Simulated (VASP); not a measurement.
Wanted: the native input for a VASP 6.6.1 run.

```
Task                   : single point
Functional             : PBE
Potentials or basis    : VASP PAW PBE potentials, release 64 (Dy, Zn)
Cutoff                 : 900 eV
k mesh                 : 18 × 18 × 18
Occupations            : methfessel-paxton, width 0.1 eV
Spin                   : collinear spin, ferromagnetic start
Starting moments       : [5.0, 0.0] μB
Further INCAR settings : ADDGRID = False; ALGO = Normal; EDIFF = 1e-08; NBANDS = 27
```

The structure of DyZn lies in POSCAR:

```
DyZn
1.0
    3.5450065600      0.0000000000      0.0000000000
    0.0000000000      3.5450065600      0.0000000000
    0.0000000000      0.0000000000      3.5450065600
Dy Zn
1 1
Direct
    0.0000000000      0.0000000000      0.0000000000
    0.5000000000      0.5000000000      0.5000000000
```

The cell comes from a database or a generator and needn't be the stable form of this composition.

The input as run:

INCAR

```
PREC     = Accurate       # precision mode
ENCUT    = 900            # plane-wave cutoff, eV
EDIFF    = 1E-8           # SCF threshold, eV
ISMEAR   = 1              # smearing method
SIGMA    = 0.1            # smearing width, eV
LREAL    = False          # projectors in reciprocal space
LASPH    = True           # aspherical terms in the spheres
NELM     = 100            # most SCF steps
ALGO     = Normal         # electronic algorithm
ISIF     = 2              # what is computed and relaxed
LWAVE    = False          # write WAVECAR
LCHARG   = False          # write CHGCAR
ISPIN    = 2              # spin polarisation
MAGMOM   = 5 0            # initial moments
LORBIT   = 11             # projections on sites
LMAXMIX  = 6              # l up to which the mixer works
GGA      = PE             # functional
NBANDS   = 27             # bands
ADDGRID  = False
```

KPOINTS

```
regular mesh
0
Gamma
  18 18 18
```

Potentials or basis: VASP PAW PBE potentials, release 64 (Dy, Zn).

The run is started by

```sh
$ cat potpaw_PBE.64/Dy/POTCAR potpaw_PBE.64/Zn/POTCAR > POTCAR
$ mpirun -np 1 vasp_std > vasp.out
```

It gave:

| Property | Result |
| --- | --- |
| Pressure | 2.9 GPa |
| Band gap on the k mesh | none (metal or under the smearing width) |
| Net moment | 4.69 μB per cell |
| Site moments | Dy +4.57; Zn -0.01 μB |
| Valence electrons inside the program's atomic spheres | Dy 17.78; Zn 10.80 |

Caveat: the magnetic or orbital state may not be the lowest; spin-orbit coupling is left out, which moves the levels of the heavy elements; without U or exact exchange the f levels are misplaced, which can shift volumes.

Wall time 55 min on 1 thread of AMD EPYC 7R43 64-Core Processor (Zen 3), on a shared host, peak memory 0.97 GiB.
